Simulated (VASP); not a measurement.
# SrMg (P4/mmm) in VASP: notebook

SrMg is run at these levels: r2SCAN; tasks: single point.

All numbers are computed with VASP 6.6.1; they aren't measurements. Logs are shortened: lines on timing, memory, paths and dates and some standing lists are left out, and cuts for length are marked.

**1. The cell of the first run**

It takes space group P4/mmm (No. 123, tetragonal). The conventional cell has a = 4.017 Å, b = 4.017 Å, c = 3.900 Å, α = 90.00°, β = 90.00°, γ = 90.00°. Sr (site symmetry 4/mmm) has 8 Mg at 3.45 Å and 6 Sr at 3.90 to 4.02 Å within 4.5 Å. Mg (site symmetry 4/mmm) has 8 Sr at 3.45 Å and 6 Mg at 3.90 to 4.02 Å within 4.5 Å.

**2. Single point, r2SCAN (strain +0.030 along x and y, +0.000 along z)**

POSCAR

```
SrMg
1.0
    4.0170000000      0.0000000000      0.0000000000
    0.0000000000      4.0170000000      0.0000000000
    0.0000000000      0.0000000000      3.9000000000
Sr Mg
1 1
Direct
    0.5000000000      0.5000000000      0.5000000000
    0.0000000000      0.0000000000      0.0000000000
```

INCAR.step1

```
SYSTEM = SrMg
PREC = Accurate
ENCUT = 520
ISMEAR = 0
SIGMA = 0.15
LREAL = .False.
LASPH = .True.
NELM = 100
NBANDS = 13
GGA = PE
ALGO = Normal
EDIFF = 1E-4
LWAVE = .True.
LCHARG = .False.
```

INCAR.step2

```
SYSTEM = SrMg
PREC = Accurate
ENCUT = 520
EDIFF = 1E-6
ISMEAR = 0
SIGMA = 0.15
LREAL = .False.
LASPH = .True.
NELM = 100
ALGO = Normal
ISIF = 2
LWAVE = .False.
LCHARG = .True.
METAGGA = R2SCAN
LMIXTAU = .True.
LELF = .True.
LVHAR = .True.
NBANDS = 13
ISTART = 1
```

KPOINTS

```
regular mesh
0
Gamma
  12 12 12
  0 0 0
```

Potentials or basis: VASP PAW PBE potentials, release 64 (Sr_sv, Mg).

Launch:

```console
> cat potpaw_PBE.64/Sr_sv/POTCAR potpaw_PBE.64/Mg/POTCAR > POTCAR
> cp INCAR.step1 INCAR
> mpirun -np 1 vasp_std > vasp.out
> cp INCAR.step2 INCAR
> mpirun -np 1 vasp_std > vasp.out
```

OUTCAR:

```text
SYSTEM = SrMg
   PREC = Accurate
   ENCUT = 520
   EDIFF = 1E-6
   ISMEAR = 0
   LREAL = .False.
   LASPH = .True.
   NELM = 100
   ISIF = 2
   METAGGA = R2SCAN
   ISTART = 1

 ion  position               nearest neighbor table
   1  0.500  0.500  0.500-   2 3.45   2 3.45   2 3.45   2 3.45   2 3.45   2 3.45   2 3.45   2 3.45

   2  0.000  0.000  0.000-   1 3.45   1 3.45   1 3.45   1 3.45   1 3.45   1 3.45   1 3.45   1 3.45

  LATTYP: Found a simple tetragonal cell.
 ALAT       =     4.0170000000
 C/A-ratio  =     0.9708737864

  Lattice vectors:

 A1 = (   4.0170000000,   0.0000000000,   0.0000000000)
 A2 = (   0.0000000000,   4.0170000000,   0.0000000000)
 A3 = (   0.0000000000,   0.0000000000,   3.9000000000)

Analysis of symmetry for initial positions (statically):
=====================================================================
 Subroutine PRICEL returns:
 Original cell was already a primitive cell.

 Routine SETGRP: Setting up the symmetry group for a
 simple tetragonal supercell.

 Subroutine GETGRP returns: Found 16 space group operations
 (whereof 16 operations were pure point group operations)
 out of a pool of 16 trial point group operations.

The static configuration has the point symmetry D_4h.

Analysis of symmetry for dynamics (positions and initial velocities):
=====================================================================
 Subroutine PRICEL returns:
 Original cell was already a primitive cell.

 Routine SETGRP: Setting up the symmetry group for a
 simple tetragonal supercell.

 Subroutine GETGRP returns: Found 16 space group operations
 (whereof 16 operations were pure point group operations)
 out of a pool of 16 trial point group operations.

The dynamic configuration has the point symmetry D_4h.

 Subroutine INISYM returns: Found 16 space group operations
 (whereof 16 operations are pure point group operations),
 and found     1 'primitive' translations

----------------------------------------------------------------------------------------

                                     Primitive cell

  volume of cell :      62.9315

  direct lattice vectors                    reciprocal lattice vectors
     4.017000000  0.000000000  0.000000000     0.248941997  0.000000000  0.000000000
     0.000000000  4.017000000  0.000000000     0.000000000  0.248941997  0.000000000
     0.000000000  0.000000000  3.900000000     0.000000000  0.000000000  0.256410256

  length of vectors
     4.017000000  4.017000000  3.900000000     0.248941997  0.248941997  0.256410256

  position of ions in fractional coordinates (direct lattice)
     0.500000000  0.500000000  0.500000000
     0.000000000  0.000000000  0.000000000

  ion indices of the primitive-cell ions
   primitive index   ion index
                 1           1
                 2           2

----------------------------------------------------------------------------------------

 KPOINTS: regular mesh

Automatic generation of k-mesh.
 Grid dimensions read from file:
 generate k-points for:   12   12   12

 Generating k-lattice:

  Cartesian coordinates                     Fractional coordinates (reciprocal lattice)
     0.020745166  0.000000000  0.000000000     0.083333333  0.000000000  0.000000000
     0.000000000  0.020745166  0.000000000     0.000000000  0.083333333  0.000000000
     0.000000000  0.000000000  0.021367521     0.000000000  0.000000000  0.083333333

  Length of vectors
     0.020745166  0.020745166  0.021367521

  Shift w.r.t. Gamma in fractional coordinates (k-lattice)
     0.000000000  0.000000000  0.000000000

 Subroutine IBZKPT returns following result:
 ===========================================

 Found    196 irreducible k-points:

 Following reciprocal coordinates:
            Coordinates               Weight
  0.000000  0.000000  0.000000      1.000000
  0.083333  0.000000  0.000000      4.000000
  0.166667  0.000000  0.000000      4.000000
  0.250000  0.000000  0.000000      4.000000
  0.333333  0.000000  0.000000      4.000000
  0.416667  0.000000  0.000000      4.000000
[... 16 lines left out ...]
  0.333333  0.333333  0.000000      4.000000
  0.416667  0.333333  0.000000      8.000000
 [... further k-points ...]
   k-points           NKPTS =    196   k-points in BZ     NKDIM =    196   number of bands    NBANDS=     13
   number of dos      NEDOS =    301   number of ions     NIONS =      2
   total plane-waves  NPLWV =  27000
   dimension x,y,z NGX =    30 NGY =   30 NGZ =   30
   dimension x,y,z NGXF=    60 NGYF=   60 NGZF=   60
   ions per type =               1   1
   NGX,Y,Z   is equivalent  to a cutoff of  12.42, 12.42, 12.79 a.u.
   NGXF,Y,Z  is equivalent  to a cutoff of  24.83, 24.83, 25.58 a.u.
 SYSTEM =  SrMg
   PREC   = accura    normal or accurate (medium, high low for compatibility)
   ISTART =      1    job   : 0-new  1-cont  2-samecut
   ICHARG =      0    charge: 1-file 2-atom 10-const
   ISPIN  =      1    spin polarized calculation?
   LNONCOLLINEAR =      F non collinear calculations
   LSORBIT =      F    spin-orbit coupling
   LASPH  =      T    aspherical Exc in radial PAW
   ENCUT  =  520.0 eV  38.22 Ry    6.18 a.u.   7.47  7.47  7.25*2*pi/ulx,y,z
   NELM   =    100;   NELMIN=  2; NELMDL=  0     # of ELM steps
   EDIFF  = 0.1E-05   stopping-criterion for ELM
   LREAL  =      F    real-space projection
   EDIFFG = 0.1E-04   stopping-criterion for IOM
   NSW    =      0    number of steps for IOM
   IBRION =     -1    ionic relax: 0-MD 1-quasi-New 2-CG
   NFREE  =      0    steps in history (QN), initial steepest desc. (CG)
   ISIF   =      2    stress and relaxation
   ISYM   =      2    0-nonsym 1-usesym 2-fastsym
   POTIM  = 0.5000    time-step for ionic-motion
   TEBEG  =    0.0;   TEEND  =   0.0 temperature during run
   PSTRESS=    0.0 pullay stress
   NELECT =      12.0000    total number of electrons
   NUPDOWN=      -1.0000    fix difference up-down
   EMIN   =  10.00;   EMAX   =-10.00  energy-range for DOS
   EFERMI =   0.00;   METHOD = LEGACY
   ISMEAR =     0;   SIGMA  =   0.15  broadening in eV -4-tet -1-fermi 0-gaus
   EFERMI_NEDOS =   21; number of points for ismear=-14 and -15
   IALGO  =     38    algorithm
   IMIX   =      4    mixing-type and parameters
     AMIX     =   0.40;   BMIX     =  1.00
     AMIX_MAG =   1.60;   BMIX_MAG =  1.00
  volume/ion in A,a.u.               =      31.47       212.34
  Fermi-wavevector in a.u.,A,eV,Ry     =   0.942278  1.780648 12.080453  0.887888
  Thomas-Fermi vector in A             =   2.069872
   LORBIT       =      0    0 simple, 1 ext, 2 COOP (PROOUT), +10 PAW based schemes
   METAGGA = R2SCAN    functional components
   LHFCALC =     F    Hartree Fock is set to
   AEXX    =    0.0000 exact exchange contribution
   IVDW    =     0    specifies the selected vdW correction
   LEPSILON=     F    determine dielectric tensor
   LRPA    =     F    only Hartree local field effects (RPA)
 non-spin polarized calculation
 Gauss-broadening in eV      SIGMA  =   0.15
  energy-cutoff  :      520.00
  volume of cell :       62.93
 maximum number of plane-waves:      1719
 NGX is ok and might be reduce to    30
   NGX = 15   NGY = 15   NGZ = 15

 number of electron      12.0000000 magnetization

 Free energy of the ion-electron system (eV)
  ---------------------------------------------------
  ext. energy  EPLUGINS =         0.00000000
  ---------------------------------------------------
  free energy    TOTEN  =       -19.21960019 eV

  energy without entropy =      -19.20150913  energy(sigma->0) =      -19.21055466

 E-fermi :   2.4983     XC(G=0):  -8.9223

 val. band max:        2.4918093183   @ k =   0.2500   0.1667   0.0000
 cond. band min:       2.5046673999   @ k =   0.2500   0.0000   0.1667
 fundamental gap:      0.0128580817
 Fermi energy:         2.4983267128

 k-point     1 :       0.0000    0.0000    0.0000
  band No.  band energies     occupation
      1     -34.5255      2.00000
      2     -15.8683      2.00000
      3     -15.8683      2.00000
      4     -15.8534      2.00000
      5      -2.8665      2.00000
      6       3.3751      0.00000
      7       3.4774      0.00000
      8       6.8050      0.00000
      9       6.8050      0.00000
     10       7.3565      0.00000
     11       7.7916      0.00000
     12       8.0050      0.00000
     13       8.0050      0.00000

 k-point     2 :       0.0833    0.0000    0.0000
  band No.  band energies     occupation
      1     -34.5247      2.00000
      2     -15.8842      2.00000
      3     -15.8669      2.00000
      4     -15.8520      2.00000
      5      -2.7815      2.00000
      6       3.2894      0.00000
      7       3.5096      0.00000
      8       6.5165      0.00000
      9       6.7303      0.00000
     10       6.9905      0.00000
     11       8.0288      0.00000
     12       8.1000      0.00000
     13       8.3925      0.00000

 k-point     3 :       0.1667    0.0000    0.0000
  band No.  band energies     occupation
      1     -34.5224      2.00000
      2     -15.9271      2.00000
      3     -15.8629      2.00000
      4     -15.8483      2.00000
      5      -2.5312      2.00000
      6       2.9327      0.00004
      7       3.6512      0.00000
      8       6.0361      0.00000
      9       6.4709      0.00000
     10       6.7281      0.00000
     11       8.0954      0.00000
     12       8.6477      0.00000
     13       8.9851      0.00000

 k-point     4 :       0.2500    0.0000    0.0000
  band No.  band energies     occupation
      1     -34.5194      2.00000
      2     -15.9848      2.00000
      3     -15.8575      2.00000
      4     -15.8431      2.00000
      5      -2.1291      2.00000
      6       2.2972      1.94213
      7       3.8807      0.00000
      8       5.5950      0.00000
      9       6.0143      0.00000
     10       7.0598      0.00000
     11       8.1908      0.00000
     12       9.2219      0.00000
     13       9.5878      0.00000

 k-point     5 :       0.3333    0.0000    0.0000
  band No.  band energies     occupation
      1     -34.5163      2.00000
      2     -16.0417      2.00000
      3     -15.8520      2.00000
      4     -15.8380      2.00000
      5      -1.5943      2.00000
      6       1.5003      2.00000
      7       4.1585      0.00000
      8       5.2535      0.00000
      9       5.6654      0.00000
     10       7.7218      0.00000
     11       8.2918      0.00000
     12       8.8288      0.00000
     13       9.7736      0.00000
[... 257 lines left out ...]
 k-point    22 :       0.5000    0.2500    0.0000
  band No.  band energies     occupation
      1     -34.5073      2.00000
      2     -16.0786      2.00000
      3     -15.9545      2.00000
      4     -15.8229      2.00000
      5      -0.1993      2.00000
      6       0.8302      2.00000
      7       3.4417      0.00000
      8       4.4622      0.00000
      9       5.7441      0.00000
     10       7.0225      0.00000
     11       8.8184      0.00000
     12       9.3671      0.00000
     13      10.1534      0.00000

 k-point    23 :       0.3333    0.3333    0.0000
  band No.  band energies     occupation
      1     -34.5074      2.00000
      2     -16.0196      2.00000
      3     -16.0123      2.00000
      4     -15.8229      2.00000
      5      -0.6502      2.00000
      6       1.9736      2.00000
      7       2.6246      0.23385
      8       4.6333      0.00000
      9       6.0621      0.00000
     10       6.6201      0.00000
     11       8.4838      0.00000
     12       8.6231      0.00000
     13      10.8716      0.00000

 k-point    24 :       0.4167    0.3333    0.0000
  band No.  band energies     occupation
      1     -34.5052      2.00000
      2     -16.0549      2.00000
      3     -16.0095      2.00000
      4     -15.8193      2.00000
      5      -0.2769      2.00000
      6       1.6071      2.00000
      7       2.7781      0.00835
      8       4.3010      0.00000
      9       6.0236      0.00000
     10       6.5818      0.00000
     11       8.7516      0.00000
     12       9.0147      0.00000
     13      10.5913      0.00000

 [... further k-points ...]

------------------------ aborting loop because EDIFF is reached ----------------------------------------

  FORCE on cell =-STRESS in cart. coord.  units (eV):
  Direction    XX          YY          ZZ          XY          YZ          ZX
  --------------------------------------------------------------------------------------
  -------------------------------------------------------------------------------------
  Total        1.6821896      1.6821896      1.7927453      0.0000000      0.0000000      0.0000000
  in kB       42.8269612     42.8269612     45.6416034      0.0000000      0.0000000      0.0000000
  external PRESSURE =      43.7651753 kB  Pullay stress =       0.0000000 kB

 VOLUME and BASIS-vectors are now :
 -----------------------------------------------------------------------------
  energy-cutoff  :      520.00
  volume of cell :       62.93
      direct lattice vectors                 reciprocal lattice vectors
     4.017000000  0.000000000  0.000000000     0.248941997  0.000000000  0.000000000
     0.000000000  4.017000000  0.000000000     0.000000000  0.248941997  0.000000000
     0.000000000  0.000000000  3.900000000     0.000000000  0.000000000  0.256410256

 POSITION                                       TOTAL-FORCE (eV/Angst)
 -----------------------------------------------------------------------------------
      2.00850      2.00850      1.95000         0.000000      0.000000      0.000000
      0.00000      0.00000      0.00000         0.000000      0.000000      0.000000
 -----------------------------------------------------------------------------------
    total drift:                                0.000000      0.000000      0.000000

  FREE ENERGIE OF THE ION-ELECTRON SYSTEM (eV)
  ---------------------------------------------------
  free  energy   TOTEN  =       -19.2196001929 eV

  energy  without entropy=      -19.2015091346  energy(sigma->0) =      -19.21055466
```

Wall time 5.2 min (1 thread of Intel Xeon Platinum 8488C (Sapphire Rapids), shared host); peak memory 0.32 GiB.

Results:

| Item | Value |
| --- | --- |
| Free energy | -19.2196 eV |
| Pressure | 4.4 GPa |
| Band gap on the k mesh | zero (bands 6 and 7 overlap by 1.65 eV) |

Stress tensor (GPa, compression positive):
```
4.28 0.00 0.00
0.00 4.28 0.00
0.00 0.00 4.56
```

Levels at points of the mesh, in eV from the Fermi level:
```
           k point  band 4  band 5  band 6  band 7  band 8  band 9
(0.00, 0.00, 0.00)  -18.35   -5.36    0.88    0.98    4.31    4.31
(0.50, 0.00, 0.00)  -18.33   -2.88   -2.47    2.02    2.47    2.88
(0.50, 0.50, 0.00)  -18.31   -2.45   -0.03   -0.03    0.60    3.77
(0.00, 0.00, 0.50)  -18.34   -2.70   -2.38    2.10    2.48    2.48
(0.50, 0.00, 0.50)  -18.32   -2.34    0.03    0.13    0.69    3.42
(0.50, 0.50, 0.50)  -18.52   -0.78   -0.78   -0.74    1.30    3.87
```

Caveat: the cell differs from its parent crystal (strain +0.030 along x and y, +0.000 along z); the cell stands under pressure; the PAW data sets were made with another functional, which shifts forces and pressure a little.

**3. Single point, r2SCAN (strain +0.015 along x and y, +0.030 along z)**

POSCAR

```
SrMg
1.0
    3.9585000000      0.0000000000      0.0000000000
    0.0000000000      3.9585000000      0.0000000000
    0.0000000000      0.0000000000      4.0170000000
Sr Mg
1 1
Direct
    0.5000000000      0.5000000000      0.5000000000
    0.0000000000      0.0000000000      0.0000000000
```

INCAR.step1

```
SYSTEM = SrMg
PREC = Accurate ; ENCUT = 520
ISMEAR = 0 ; SIGMA = 0.15
LREAL = .False. ; LASPH = .True.
NELM = 80 ; NBANDS = 13
GGA = PE ; ALGO = Normal
EDIFF = 1E-4 ; LWAVE = .True.
LCHARG = .False.
```

INCAR.step2

```
SYSTEM = SrMg
PREC = Accurate ; ENCUT = 520
EDIFF = 1E-7 ; ISMEAR = 0
SIGMA = 0.15 ; LREAL = .False.
LASPH = .True. ; NELM = 80
ALGO = Normal ; ISIF = 2
LWAVE = .False. ; LCHARG = .False.
METAGGA = R2SCAN ; LMIXTAU = .True.
NBANDS = 13 ; ISTART = 1
```

KPOINTS is that of step 2.

Potentials or basis: VASP PAW PBE potentials, release 64 (Sr_sv, Mg).

Launch:

```console
> cat potpaw_PBE.64/Sr_sv/POTCAR potpaw_PBE.64/Mg/POTCAR > POTCAR
> cp INCAR.step1 INCAR
> mpirun -np 1 vasp_std > vasp.out
> cp INCAR.step2 INCAR
> mpirun -np 1 vasp_std > vasp.out
```

Run time: 6.8 min. Hardware: 1 thread of Intel Xeon Platinum 8488C (Sapphire Rapids), shared host; peak memory 0.32 GiB.

It converged, with:

```
Free energy            : -19.2207 eV
Pressure               : 4.4 GPa
Band gap on the k mesh : zero (bands 6 and 7 overlap by 1.66 eV)
```

Stress tensor (GPa, compression positive):
```
4.40 0.00 0.00
0.00 4.40 0.00
0.00 0.00 4.29
```

Levels at points of the mesh, in eV from the Fermi level:
```csv
k point,band 2,band 3,band 4,band 5,band 6,band 7,band 8,band 9,band 10,band 11
"(0.00, 0.00, 0.00)",-18.37,-18.36,-18.36,-5.37,0.90,0.96,4.30,4.57,4.57,5.40
"(0.50, 0.00, 0.00)",-18.62,-18.34,-18.34,-2.79,-2.43,2.06,2.47,2.67,5.44,5.84
"(0.50, 0.50, 0.00)",-18.58,-18.58,-18.32,-2.35,0.08,0.08,0.69,3.48,3.48,6.80
"(0.00, 0.00, 0.50)",-18.60,-18.34,-18.34,-2.88,-2.47,2.02,2.67,2.67,5.48,5.89
"(0.50, 0.00, 0.50)",-18.58,-18.55,-18.32,-2.40,0.00,0.05,0.65,3.59,3.65,6.92
"(0.50, 0.50, 0.50)",-18.54,-18.54,-18.52,-0.78,-0.76,-0.76,1.30,3.86,3.92,3.92
```

Caveat: the cell differs from its parent crystal (strain +0.015 along x and y, +0.030 along z); the cell stands under pressure; the PAW data sets were made with another functional, which shifts forces and pressure a little.
